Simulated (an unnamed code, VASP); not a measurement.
# Cross-check of Cu2BrCl between VASP and the unnamed code

Aim: how closely do two programs agree when they are given the same cell, functional and k mesh? The cell is taken from a series of runs on this material, whose earlier steps may have relaxed, scaled, displaced or heated it; both programs get it as it stands.

Method: plane waves, with VASP 6.6.1 beside it; LDA, in the unnamed code.

## 1. The starting structure

Symmetry: Cm, No. 8, monoclinic system. Conventional cell: a = 6.227 Å, b = 3.595 Å, c = 6.151 Å, α = 90.00°, β = 109.72°, γ = 90.00°. Nearest to Cu lie 3 Cl at 2.29 to 2.59 Å and 3 Br at 2.54 to 2.61 Å. Nearest to Cu lie 3 Cl at 2.39 to 2.68 Å and 3 Br at 2.56 to 2.63 Å. Nearest to Br lie 6 Cu at 2.54 to 2.63 Å. Nearest to Cl lie 6 Cu at 2.29 to 2.68 Å. Farther neighbours and most contacts between anions are not listed.

## 2. The unnamed code: single point, LDA, pair 1

The unnamed code runs on its default PAW (the set named soft_2) files.

A single point takes one fixed geometry, so differences don't come from the geometry; what else differs is listed under the comparison.

input.yaml reads:

```yaml
crystal:
  lattice:
    - [1.7976886131, 1.0378960047, 5.7904915408]
    - [-1.7976886131, 1.0378960047, 5.7904915408]
    - [0.0, -2.0757920093, 5.7904915408]
  atoms:
    - { symbol: Cu, position: [0.2400408582, 0.2474671841, 0.2474671841] }
    - { symbol: Cu, position: [0.750057374, 0.7574836998, 0.7574836998] }
    - { symbol: Br, position: [-0.0234722797, 0.0117361398, 0.0117361398] }
    - { symbol: Cl, position: [0.5706557622, 0.4646721189, 0.4646721189] }
kpoints:
  mp_grid: { grid: [9, 9, 9] }
hamiltonian:
  xc: lda
scf:
  occupations: { method: gaussian, width: 0.02 }
output:
  forces: true
  stress: true
  eigenvalues: true
```

Started as:

```
> dft run input.yaml --threads 4 --pin off --max-ram 7168MiB --backend cpu --events-out ev --progress --plain --runs-dir out
```

Numbers of over 12 decimals in the logs are rounded to 6 here.

The log of the run:

```text
basis.fft_grid_basis auto: the FFT boxes are laid along the combinations [[1, 0, -1], [0, 1, -1], [0, 0, 1]] of the cell's own vectors, 3.595, 3.595 and 6.151 Å long. The dense box has 25×25×45 points. Along the cell's own vectors, as sized, it would have 45×45×45, 3.24 times as many. Of the 2 symmetry operations that the crystal satisfies within crystal.symmetry.tolerance (time reversal apart; of a slab, those that  [...]
Engine: dft, aarch64-unknown-linux-gnu
Pseudopotentials: kind: paw
Pseudopotential: Cu, paw, valence charge 19, recommended cutoff 420 eV (normal), Cu.paw
Pseudopotential: Br, paw, valence charge 7, recommended cutoff 420 eV (normal), Br.paw
Pseudopotential: Cl, paw, valence charge 7, recommended cutoff 420 eV (normal), Cl.paw
Functional definition: SPW92
  exchange = slater_x
  correlation = pw_c
Crystal: 4 atoms, lattice volume = 64.824 Å³
Basis set: ecut = 420 eV, 1237 PW (Γ), FFT grids on a1−a3, a2−a3, a3
Bands: 32, of which v1, the nominal top of the filled ones, is band 26 counted from 1 (25 counted from 0)
Symmetry: 2 space group operations
Space group: Cm (ITA 8), of the structure as read, at distance tolerance 4.0e-5 Å
k-points: 205 of 729 (time reversal used)
Non-local potential: Cu, projectors of the file, l = 0: 3, l = 1: 2, l = 2: 3, l = 3: 1
Non-local potential: Br, projectors of the file, l = 0: 2, l = 1: 2, l = 2: 2
Non-local potential: Cl, projectors of the file, l = 0: 2, l = 1: 2, l = 2: 2
PAW form: soft (Blöchl's): semilocal exchange-correlation on the pseudo side does not see the compensation charge
PAW frozen core: Cu, regenerated for the run's functional, and the local potential with it (the file was generated under x = pbe(κ = 0.804, μ = 0.219515), c = pbe(β = 0.066725))
PAW frozen core: Br, regenerated for the run's functional, and the local potential with it (the file was generated under x = pbe(κ = 0.804, μ = 0.219515), c = pbe(β = 0.066725))
PAW frozen core: Cl, regenerated for the run's functional, and the local potential with it (the file was generated under x = pbe(κ = 0.804, μ = 0.219515), c = pbe(β = 0.066725))
PAW one-centre angular grid: Cu, 590 points (default); XC on 64 Gauss nodes
PAW one-centre angular grid: Br, 110 points (default); XC on 64 Gauss nodes
PAW one-centre angular grid: Cl, 110 points (default); XC on 64 Gauss nodes
Initial density: superposition of atomic densities (neutral atoms: chi_scale 0, normalization atom), corrected by the library's trained network
Initial wavefunctions: pseudopotential atomic-orbital guess
Functional: x = slater, c = lda
SCF iter   1: F=—  HF=-16849.951258 eV  |F-HF|=—  |Δ(HF+E_count)|=         —  Δρ=1.78e-2  dr2=1.02e-1  ethr=1.77e-3  ⟨swp⟩=6.7  Hψ=28615  notcnv=0  defer=1
preconditioner: auto → Resta (q_TF=auto, 2.630 Å⁻¹)  ε∞=9.1  [insulator: Δε(μ)=0.487 eV  Ē_g=9.743 eV  σ=0.020 eV  W_gap=1.00  n_scr=22 (ndim 8)  ℏωp=27.7 eV  f_vac=0.003  D(μ)=0.00/eV (n_scr^D=0)  ε∞_Penn≈9.1]
SCF iter   2: F=—  HF=-16849.939417 eV  |F-HF|=—  |Δ(HF+E_count)|=   1.18e-2  Δρ=9.11e-3  dr2=4.07e-2  ethr=1.96e-4  ⟨swp⟩=2.0  Hψ=13984  notcnv=0  defer=327
SCF iter   3: F=—  HF=-16849.924992 eV  |F-HF|=—  |Δ(HF+E_count)|=   1.44e-2  Δρ=4.22e-3  dr2=7.09e-3  ethr=7.82e-5  ⟨swp⟩=2.9  Hψ=12265  notcnv=0  defer=327
SCF iter   4: F=—  HF=-16849.922835 eV  |F-HF|=—  |Δ(HF+E_count)|=   2.16e-3  Δρ=7.01e-4  dr2=2.43e-4  ethr=1.36e-5  ⟨swp⟩=2.0  Hψ=10407  notcnv=0  defer=122
automatic band count: iteration 4 solves 31 bands in place of 32: the levels show a gap, and the empty bands left out lie too high to hold charge; the band table lists the bands solved (type scf.n_extra_bands for more)
SCF iter   5: F=—  HF=-16849.922784 eV  |F-HF|=—  |Δ(HF+E_count)|=   5.03e-5  Δρ=2.19e-4  dr2=2.69e-5  ethr=4.67e-7  ⟨swp⟩=3.0  Hψ=10445  notcnv=0  defer=122
SCF iter   6: F=—  HF=-16849.922790 eV  |F-HF|=—  |Δ(HF+E_count)|=   5.52e-6  Δρ=3.53e-4  dr2=4.99e-5  ethr=5.17e-8  ⟨swp⟩=2.0  Hψ=11564  notcnv=0  defer=122  recentre
SCF iter   7: F=—  HF=-16849.922776 eV  |F-HF|=—  |Δ(HF+E_count)|=   1.38e-5  Δρ=2.62e-5  dr2=4.90e-7  ethr=5.17e-8  ⟨swp⟩=2.0  Hψ=11153  notcnv=0  defer=122
SCF iter   8: F=—  HF=-16849.922776 eV  |F-HF|=—  |Δ(HF+E_count)|=   1.79e-7  Δρ=1.88e-5  dr2=2.37e-7  ethr=1.92e-10  ⟨swp⟩=7.9  Hψ=28504  notcnv=0
SCF iter   9: F=-16849.922776 eV  HF=-16849.922776 eV  |F-HF|=2.13e-9  |Δ(HF+E_count)|=   9.61e-9  Δρ=4.55e-6  dr2=1.06e-8  ethr=1.92e-10  ⟨swp⟩=3.9  Hψ=23191  notcnv=0
SCF 1 converged in 9 iterations: F = -16849.922776 eV  dr2 = 1.06e-8
  greatest PAW one-centre occupation: 1.000 electrons in one spin orbital (limit 2), on the Cu atom at site 0 (counted from 0), in its partial waves of l = 1
SCF converged after 9 iterations
Free energy (F): -16849.922776 eV
Harris-Foulkes:  -16849.922776 eV  (|F-HF|=2.13e-9)
Internal energy: -16849.922776 eV  (E = F + TS)
E sigma→0 (E₀):  -16849.922776 eV
Fermi energy:    11.084103 eV
--- Per-component energies (eV) ---
  E_band       = -869.027780
  E_kinetic    = 901.670824
  E_local      = -10697.306205  (includes V_loc(G=0)·N_el)
  E_nonlocal   = 926.339282
  E_hartree    = 4712.404459
  E_xc         = -542.341963
  E_vxc        = -453.556611  (∫ρ·V_xc dr)
  E_paw        = -6003.237351  (= ΣΔE_a)
  E_vpaw       = -970.979551  (= ΣTr[D̂ρ^β])
  E_aug_tail   = 0.000505  (compensation charges beyond the density's cutoff)
  E_ewald      = -6148.748650
  E_core_change = 1.296323  (= ΣΔE_core)
  E_smearing   = -0.000000  (= −TS)
  E_closure    = -0.000000  (closes the sum)
  Σ components = -16849.922776   (vs F -16849.922776, Δ=0.00e0)
--- Forces (eV/Å), atoms counted from 1 ---
  atom   1  Cu     0.09762392     0.05636319     0.09798261
  atom   2  Cu    -0.05018139    -0.02897224    -0.02350736
  atom   3  Br    -0.07822927    -0.04516569    -0.02097865
  atom   4  Cl     0.03079044     0.01777687    -0.05349704
  max |Σ_I F_I| component: 3.71e-6 eV/Å
--- Stress (GPa, compression-positive) ---
        0.852487       0.116233      -0.149607
        0.116233       0.718273      -0.086376
       -0.149607      -0.086376       0.953709
  P = ⅓ Tr σ = 0.8415 GPa (8.415 kbar)
--- Band table (eV; the first three rows and the last of 205) ---
  k-point 0: bands = [... 22 lower, 9.0479, 9.2115, 10.5695, 10.7956, 11.3726, 13.5998, 16.4429, 16.5418, ... 1 higher]
  k-point 1: bands = [... 22 lower, 9.1022, 9.2410, 10.2546, 10.6048, 12.0374, 14.2996, 15.6568, 16.8973, ... 1 higher]
  k-point 2: bands = [... 22 lower, 9.2633, 9.5341, 9.6693, 10.3842, 13.4453, 14.2290, 16.1463, 17.3801, ... 1 higher]
  k-point 204: bands = [... 22 lower, 9.3506, 9.6081, 9.7939, 10.1170, 12.6571, 13.7926, 15.9034, 17.3715, ... 1 higher]
```

The job ended after 26 s (4 threads of Arm Neoverse N1, shared host).

Reading the cycles: dr2 is the Hartree energy of the density residual (eV), the measure of convergence; HF is the Harris–Foulkes estimate of the energy, which meets the free energy F at convergence.

The run ends at a pressure of 0.84 GPa, with forces up to 0.15 eV/Å.

## 3. VASP: single point, LDA, pair 1

The same cell, functional (in two slightly different forms), mesh and smearing now go to VASP, with its own data sets.

Lines of VASP's logs that name or quote its potential files are left out.

INCAR reads:

```
SYSTEM = Cu2BrCl
PREC = Accurate
ENCUT = 600
EDIFF = 1E-06
NELM = 120
ISMEAR = 0
SIGMA = 0.02
LREAL = .FALSE.
ALGO = Normal
GGA = PW92
NBANDS = 24
LASPH = .TRUE.
LORBIT = 11
LWAVE = .FALSE.
LCHARG = .FALSE.
ISIF = 2
GGA_COMPAT = .FALSE.
EFERMI = MIDGAP
KPAR = 2
```

POSCAR reads:

```
Cu2BrCl
1.0
    1.7976886131      1.0378960047      5.7904915408
   -1.7976886131      1.0378960047      5.7904915408
    0.0000000000     -2.0757920093      5.7904915408
Cu Br Cl
2 1 1
Direct
    0.2400408582      0.2474671841      0.2474671841
    0.7500573740      0.7574836998      0.7574836998
    0.9765277203      0.0117361398      0.0117361398
    0.5706557622      0.4646721189      0.4646721189
```

KPOINTS reads:

```
Automatic mesh
0
Gamma
9 9 9
0 0 0
```

The projector-augmented-wave data sets are Cu, Br and Cl (LDA family, release 64).

Started as:

```
> mpirun -np 2 vasp_std
```

The log of the run:

```text
[banner, memory and clock lines left out]
running    2 mpi-ranks, on    1 nodes
 distrk:  each k-point on    1 cores,    2 groups
 distr:  one band on    1 cores,    1 groups

 POSCAR found type information on POSCAR CuBrCl
 POSCAR found :  3 types and       4 ions
|                                                                             |
|               ----> ADVICE to this user running VASP <----                  |
|                                                                             |
|     You enforced a specific xc type in the INCAR file but a different       |
|     [... a line on the potential file left out ...]
|     I HOPE YOU KNOW WHAT YOU ARE DOING!                                     |
|                                                                             |

 LDA part: xc-table for (Slater(with rela. corr.)+PW92), standard interpolation
 POSCAR, INCAR and KPOINTS ok, starting setup
 FFT: planning ... GRIDC
 FFT: planning ... GRID_SOFT
 FFT: planning ... GRID
 WAVECAR not read
 entering main loop
       N       E                     dE             d eps       ncg     rms          rms(c)
DAV:   1     0.296755359453E+03    0.29676E+03   -0.18008E+04  9920   0.224E+03
DAV:   2     0.206642193297E+02   -0.27609E+03   -0.26554E+03  9912   0.397E+02
DAV:   3    -0.135175577928E+02   -0.34182E+02   -0.33239E+02 14048   0.151E+02
DAV:   4    -0.148793033934E+02   -0.13617E+01   -0.13585E+01 12280   0.290E+01
DAV:   5    -0.149240129725E+02   -0.44710E-01   -0.44683E-01 14400   0.469E+00    0.132E+01
DAV:   6    -0.146726636586E+02    0.25135E+00   -0.55526E+00 14056   0.500E+01    0.682E+00
DAV:   7    -0.145195006119E+02    0.15316E+00   -0.22261E+00 10808   0.364E+01    0.395E+00
DAV:   8    -0.144857923422E+02    0.33708E-01   -0.10225E-01 15256   0.776E+00    0.766E-01
DAV:   9    -0.144841184825E+02    0.16739E-02   -0.26504E-02 16176   0.358E+00    0.248E-01
DAV:  10    -0.144840848694E+02    0.33613E-04   -0.23497E-03 16280   0.149E+00    0.189E-01
DAV:  11    -0.144840200951E+02    0.64774E-04   -0.29303E-04 15632   0.334E-01    0.713E-02
DAV:  12    -0.144840151407E+02    0.49544E-05   -0.18083E-04 15912   0.309E-01    0.222E-02
DAV:  13    -0.144840134492E+02    0.16915E-05   -0.34459E-05 15344   0.209E-01    0.235E-02
DAV:  14    -0.144840131151E+02    0.33409E-06   -0.21854E-06  8416   0.152E-02
   1 F= -.14484013E+02 E0= -.14484013E+02  d E =-.277823-106
```

Hardware: 2 MPI ranks of Intel Xeon at 2.80GHz (Skylake/Cascade Lake), shared host.

From OUTCAR (step 3):

```text
ion  position               nearest neighbor table
   1  0.240  0.247  0.247-   4 2.29   3 2.54   4 2.59   4 2.59   3 2.61   3 2.61
   2  0.750  0.757  0.757-   4 2.39   4 2.39   3 2.56   3 2.56   3 2.63   4 2.68
   3  0.977  0.012  0.012-   1 2.54   2 2.56   2 2.56   1 2.61   1 2.61   2 2.63
   4  0.571  0.465  0.465-   1 2.29   2 2.39   2 2.39   1 2.59   1 2.59   2 2.68

  LATTYP: Found a trigonal (rhomboedric) cell.
 ALAT       =     6.1513173183
 COS(alpha) =     0.8291863122

 Subroutine GETGRP returns: Found  2 space group operations
 (whereof  2 operations were pure point group operations)

The static configuration has the point symmetry C_1h.

 Found    205 irreducible k-points:

   k-points           NKPTS =    205   k-points in BZ     NKDIM =    205   number of bands    NBANDS=     24

   dimension x,y,z NGX =    50 NGY =   50 NGZ =   50
   dimension x,y,z NGXF=   100 NGYF=  100 NGZF=  100

   ENCUT  =  600.0 eV  44.10 Ry    6.64 a.u.  12.29 12.29 12.29*2*pi/ulx,y,z

   NELECT =      36.0000    total number of electrons

 k-points in reciprocal lattice and weights: Automatic mesh
   0.00000000  0.00000000  0.00000000       0.001
   0.11111111  0.00000000  0.00000000       0.003
   0.00000000  0.11111111  0.00000000       0.005
   0.22222222  0.00000000  0.00000000       0.003
   0.00000000  0.22222222  0.00000000       0.005
   0.33333333 -0.00000000  0.00000000       0.003
  -0.00000000  0.33333333  0.00000000       0.005
   0.44444444  0.00000000  0.00000000       0.003
   0.00000000  0.44444444  0.00000000       0.005
[...]
-0.44444444  0.44444444  0.44444444       0.003
   0.44444444 -0.44444444  0.44444444       0.005

 average (electrostatic) potential at core
       1 -64.8208       2 -64.8059       3 -66.6328       4 -94.8824

 E-fermi :   6.5093

 k-point     1 :       0.0000    0.0000    0.0000
  band No.  band energies     occupation
    ...
     14       4.4404      2.00000
     15       4.4534      2.00000
     16       4.6188      2.00000
     17       5.9874      2.00000
     18       6.2028      2.00000
     19       6.8159      0.00000
     20       9.0413      0.00000
     21      11.9149      0.00000
     22      12.0122      0.00000
     23      13.4387      0.00000
    ...

 k-point     2 :       0.1111    0.0000    0.0000
  band No.  band energies     occupation
    ...
     14       4.4490      2.00000
     15       4.4498      2.00000
     16       4.6516      2.00000
     17       5.6105      2.00000
     18       6.0671      2.00000
     19       7.4939      0.00000
     20       9.6977      0.00000
     21      11.1674      0.00000
     22      12.3096      0.00000
     23      13.8297      0.00000
    ...

 k-point     3 :       0.0000    0.1111    0.0000
  band No.  band energies     occupation
    ...
     14       4.4359      2.00000
     15       4.5106      2.00000
     16       4.6487      2.00000
     17       5.6640      2.00000
     18       6.0137      2.00000
     19       7.4822      0.00000
     20       9.7423      0.00000
     21      11.1156      0.00000
     22      12.3722      0.00000
     23      13.9119      0.00000
    ...

  Total        0.3925306      0.3368779      0.4322050      0.0481967     -0.0311609     -0.0539722
  in kB        9.7017283      8.3262234     10.6823146      1.1912222     -0.7701677     -1.3339696
  external PRESSURE =       9.5700888 kB  Pullay stress =       0.0000000 kB

  energy-cutoff  :      600.00
  volume of cell :       64.82
      direct lattice vectors                 reciprocal lattice vectors
     1.797688613  1.037896005  5.790491541     0.278134932  0.160581278  0.057565637
    -1.797688613  1.037896005  5.790491541    -0.278134932  0.160581278  0.057565637
     0.000000000 -2.075792009  5.790491541     0.000000000 -0.321162556  0.057565637

 POSITION                                       TOTAL-FORCE (eV/Angst)
 -----------------------------------------------------------------------------------
     -0.01335     -0.00771      4.25587         0.102419      0.059131      0.108124
     -0.01335     -0.00771     13.11561        -0.047731     -0.027558     -0.033466
      1.73439      1.00135      5.79049        -0.069933     -0.040376     -0.020475
      0.19053      0.11000      8.68574         0.015246      0.008802     -0.054182
 -----------------------------------------------------------------------------------
    total drift:                                0.000152      0.000088     -0.000315

  FREE ENERGIE OF THE ION-ELECTRON SYSTEM (eV)
  ---------------------------------------------------
  free  energy   TOTEN  =       -14.4840131151 eV

  energy  without entropy=      -14.4840131151  energy(sigma->0) =      -14.48401312

 total charge
# of ion       s       p       d       tot
------------------------------------------
    1        0.295   0.238   9.394   9.928
    2        0.291   0.236   9.395   9.922
    3        1.618   3.206   0.063   4.887
    4        1.598   3.467   0.000   5.066
--------------------------------------------------
tot          3.802   7.148  18.852  29.802

[... 3 further parts left out ...]
```

This run has no spin polarisation, so a moment on Cu, if there is one, isn't seen.

## 4. Differences

Known differences besides the potentials themselves: the data sets hold 52 valence electrons in the unnamed code (on its default PAW (the set named soft_2) files) and 36 in VASP; the cutoff is 420 eV in the unnamed code and 600 eV in VASP; VASP's log shows a relativistic correction to its local exchange, the unnamed code's none. Total energies have different zeros and are not compared.

Compared:

```tsv
quantity	unnamed code	VASP	difference
pressure (GPa)	0.84	0.96	-0.12
gap on the k mesh (eV)	0.577	0.613	-0.036
```

Forces (eV/Å; atoms numbered as in POSCAR):

```tsv
atom	unnamed code x, y, z	VASP x, y, z
Cu1	0.098, 0.056, 0.098	0.102, 0.059, 0.108
Cu2	-0.050, -0.029, -0.024	-0.048, -0.028, -0.033
Br3	-0.078, -0.045, -0.021	-0.070, -0.040, -0.020
Cl4	0.031, 0.018, -0.053	0.015, 0.009, -0.054
```

The forces differ by 7.4 meV/Å r.m.s., which is 12.8 % of the r.m.s. force of 0.058 eV/Å (both taken over all components). A gap on the mesh is an upper bound, since the band edges may lie between its points.

## 5. VASP: single point, LDA, pair 2

A single point takes one fixed geometry, so differences don't come from the geometry; what else differs is listed under the comparison.

INCAR is that of step 3.

POSCAR reads:

```
Cu2BrCl
1.0
    1.7976886131      1.0378960047      5.7904915408
   -1.7976886131      1.0378960047      5.7904915408
    0.0000000000     -2.0757920093      5.7904915408
Cu Br Cl
2 1 1
Direct
    0.2377904564      0.2485923849      0.2485923849
    0.7478069722      0.7586089007      0.7586089007
    0.9658585023      0.0170707489      0.0170707489
    0.6027720178      0.4486139911      0.4486139911
```

KPOINTS is that of step 3.

Started as:

```
> mpirun -np 2 vasp_std
```

The log of the run:

```text
[banner, memory and clock lines left out]
running    2 mpi-ranks, on    1 nodes
[...]
[... a notice as in an earlier step ...]

 LDA part: xc-table for (Slater(with rela. corr.)+PW92), standard interpolation
 POSCAR, INCAR and KPOINTS ok, starting setup
[...]
entering main loop
       N       E                     dE             d eps       ncg     rms          rms(c)
DAV:   1     0.297573669005E+03    0.29757E+03   -0.18003E+04  9912   0.224E+03
DAV:   2     0.208756512692E+02   -0.27670E+03   -0.26611E+03  9888   0.397E+02
DAV:   3    -0.135402478682E+02   -0.34416E+02   -0.33445E+02 14016   0.152E+02
DAV:   4    -0.149089081791E+02   -0.13687E+01   -0.13655E+01 12280   0.293E+01
[...]
DAV:  12    -0.144785203218E+02    0.60993E-05   -0.22525E-04 16192   0.444E-01    0.252E-02
DAV:  13    -0.144785173683E+02    0.29535E-05   -0.43734E-05 15440   0.280E-01    0.223E-02
DAV:  14    -0.144785171363E+02    0.23198E-06   -0.24484E-06  9272   0.217E-02
   1 F= -.14478517E+02 E0= -.14478517E+02  d E =-.153898-161
```

OUTCAR, selected parts (step 5):

```text
  Total        0.7972746      0.6399710      0.9387312      0.1362290     -0.0071610     -0.0124032
  in kB       19.7053221     15.8174278     23.2015422      3.3670152     -0.1769897     -0.3065550
  external PRESSURE =      19.5747640 kB  Pullay stress =       0.0000000 kB

 POSITION                                       TOTAL-FORCE (eV/Angst)
 -----------------------------------------------------------------------------------
     -0.01942     -0.01121      4.25587         0.283699      0.163794      0.278329
     -0.01942     -0.01121     13.11561        -0.064690     -0.037349     -0.046542
      1.70562      0.98474      5.79049        -0.058324     -0.033673     -0.054695
      0.27713      0.16000      8.68574        -0.160685     -0.092772     -0.177092
 -----------------------------------------------------------------------------------
    total drift:                               -0.000386     -0.000223     -0.000505

  FREE ENERGIE OF THE ION-ELECTRON SYSTEM (eV)
  ---------------------------------------------------
  free  energy   TOTEN  =       -14.4785171363 eV

  energy  without entropy=      -14.4785171363  energy(sigma->0) =      -14.47851714

[... 2 parts as in an earlier step ...]

[... 1 further part left out ...]
[key lines of the parts left out:]
E-fermi :   6.5648
```

The run ends at a pressure of 1.96 GPa, with forces up to 0.43 eV/Å.

[end of part 1 of 2]

[Lines on the potential files, build, host, timing and source positions are cut from VASP's logs without a mark.]

[Logs are printed without paths, hosts, clocks, repeated set-up lines and the standing remarks that a program may print on its own settings, such as how far it seeks lower states.]

[Hosts, paths, dates, database ids (printed as entryN), source tags and the programs' standing remarks are cut or masked in the printed files.]

[VASP runs that did not converge can be left out without a line of their own.]
